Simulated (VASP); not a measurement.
# CdSe: relaxed cell and band gap, by functional

CdSe, P6_3mc (no. 186), 4 atoms in the cell.

| Functional | Volume (Å³/atom) | Change from the starting volume (fraction) | Gap, path and mesh (eV) | Time (s) |
|---|---|---|---|---|
| LDA | 27.32 | -0.028 | 0.48 | 90 |
| LDA (PW92) | 27.31 | -0.028 | 0.48 | 92 |
| LDA (VWN5) | 27.22 | -0.031 | 0.46 | 88 |
| LDA (Hedin-Lundqvist) | 27.34 | -0.027 | 0.47 | 91 |
| LDA (Wigner) | 28.10 | 0.000 | 0.34 | 95 |
| Slater exchange only | 29.01 | 0.032 | 0.23 | 84 |
| PBE exchange only | 35.47 | 0.262 | 0.08 | 132 |
| PBE | 29.90 | 0.064 | 0.53 | 124 |
| PBEsol | 28.30 | 0.007 | 0.53 | 114 |

Limits: Spin-orbit coupling is left out, and with elements this heavy it changes the gap.

## Input of the first row

INCAR.step1:
```
ALGO     = Normal         # electronic algorithm
EDIFF    = 1E-7           # SCF threshold, eV
EDIFFG   = -0.005         # ionic threshold
ENCUT    = 600            # plane-wave cutoff, eV
GGA      = CA             # functional
GGA_COMPAT= F            
IBRION   = 2              # ionic algorithm
ISIF     = 3              # what is computed and relaxed
ISMEAR   = 0              # smearing method
KPAR     = 2            
LASPH    = T              # aspherical terms in the spheres
LCHARG   = F              # write CHGCAR
LREAL    = F              # projectors in reciprocal space
LWAVE    = F              # write WAVECAR
NELM     = 150            # most SCF steps
NSW      = 60             # ionic steps
PREC     = Accurate       # precision mode
SIGMA    = 0.02           # smearing width, eV
```

INCAR.step2, as INCAR.step1 but for:
```
- NSW = 60
+ NSW = 40
```

INCAR.step3, as INCAR.step2 but for:
```
- EDIFFG = -0.005
- IBRION = 2
- ISIF = 3
- NSW = 40
+ ISIF = 2
+ NBANDS = 26
```

KPOINTS:
```
k-points
0
Gamma
  6 6 3
```

KPOINTS_OPT:
```
path GMKGALHA,LM,KH
8
line-mode
reciprocal
 0.0000000000  0.0000000000  0.0000000000  G
 0.5000000000  0.0000000000  0.0000000000  M

 0.5000000000  0.0000000000  0.0000000000  M
 0.3333333333  0.3333333333  0.0000000000  K

 0.3333333333  0.3333333333  0.0000000000  K
 0.0000000000  0.0000000000  0.0000000000  G

 0.0000000000  0.0000000000  0.0000000000  G
 0.0000000000  0.0000000000  0.5000000000  A

 0.0000000000  0.0000000000  0.5000000000  A
 0.5000000000  0.0000000000  0.5000000000  L

 0.5000000000  0.0000000000  0.5000000000  L
 0.3333333333  0.3333333333  0.5000000000  H

 0.3333333333  0.3333333333  0.5000000000  H
 0.0000000000  0.0000000000  0.5000000000  A

 0.5000000000  0.0000000000  0.5000000000  L
 0.5000000000  0.0000000000  0.0000000000  M

 0.3333333333  0.3333333333  0.0000000000  K
 0.3333333333  0.3333333333  0.5000000000  H
```

POSCAR.step1:
```
CdSe
1.0
    4.3000000000      0.0000000000      0.0000000000
   -2.1500000000      3.7239092363      0.0000000000
    0.0000000000      0.0000000000      7.0200000000
Cd Se
2 2
Direct
    0.6666666667      0.3333333333      0.5000000000
    0.3333333333      0.6666666667      0.0000000000
    0.6666666667      0.3333333333      0.8850000000
    0.3333333333      0.6666666667      0.3850000000
```

Commands (each step's output is kept before the next begins):
```
cat potpaw_LDA.64/Cd/POTCAR potpaw_LDA.64/Se/POTCAR > POTCAR
cp INCAR.step1 INCAR
cp POSCAR.step1 POSCAR
mpirun -np 2 vasp_std > vasp.out
cp CONTCAR POSCAR
rm WAVECAR CHG
cp INCAR.step2 INCAR
mpirun -np 2 vasp_std > vasp.out
cp CONTCAR POSCAR
rm WAVECAR CHG
cp INCAR.step3 INCAR
mpirun -np 2 vasp_std > vasp.out
```

Changes of the last row against the first:
```
(all steps)
- GGA = CA
+ GGA = PS
- cat potpaw_LDA.64/Cd/POTCAR potpaw_LDA.64/Se/POTCAR > POTCAR
+ cat potpaw_PBE.64/Cd/POTCAR potpaw_PBE.64/Se/POTCAR > POTCAR
```

VASP 6.6.1 took 90 s on 2 cores (Intel Xeon 6975P-C (Granite Rapids)), a shared host.
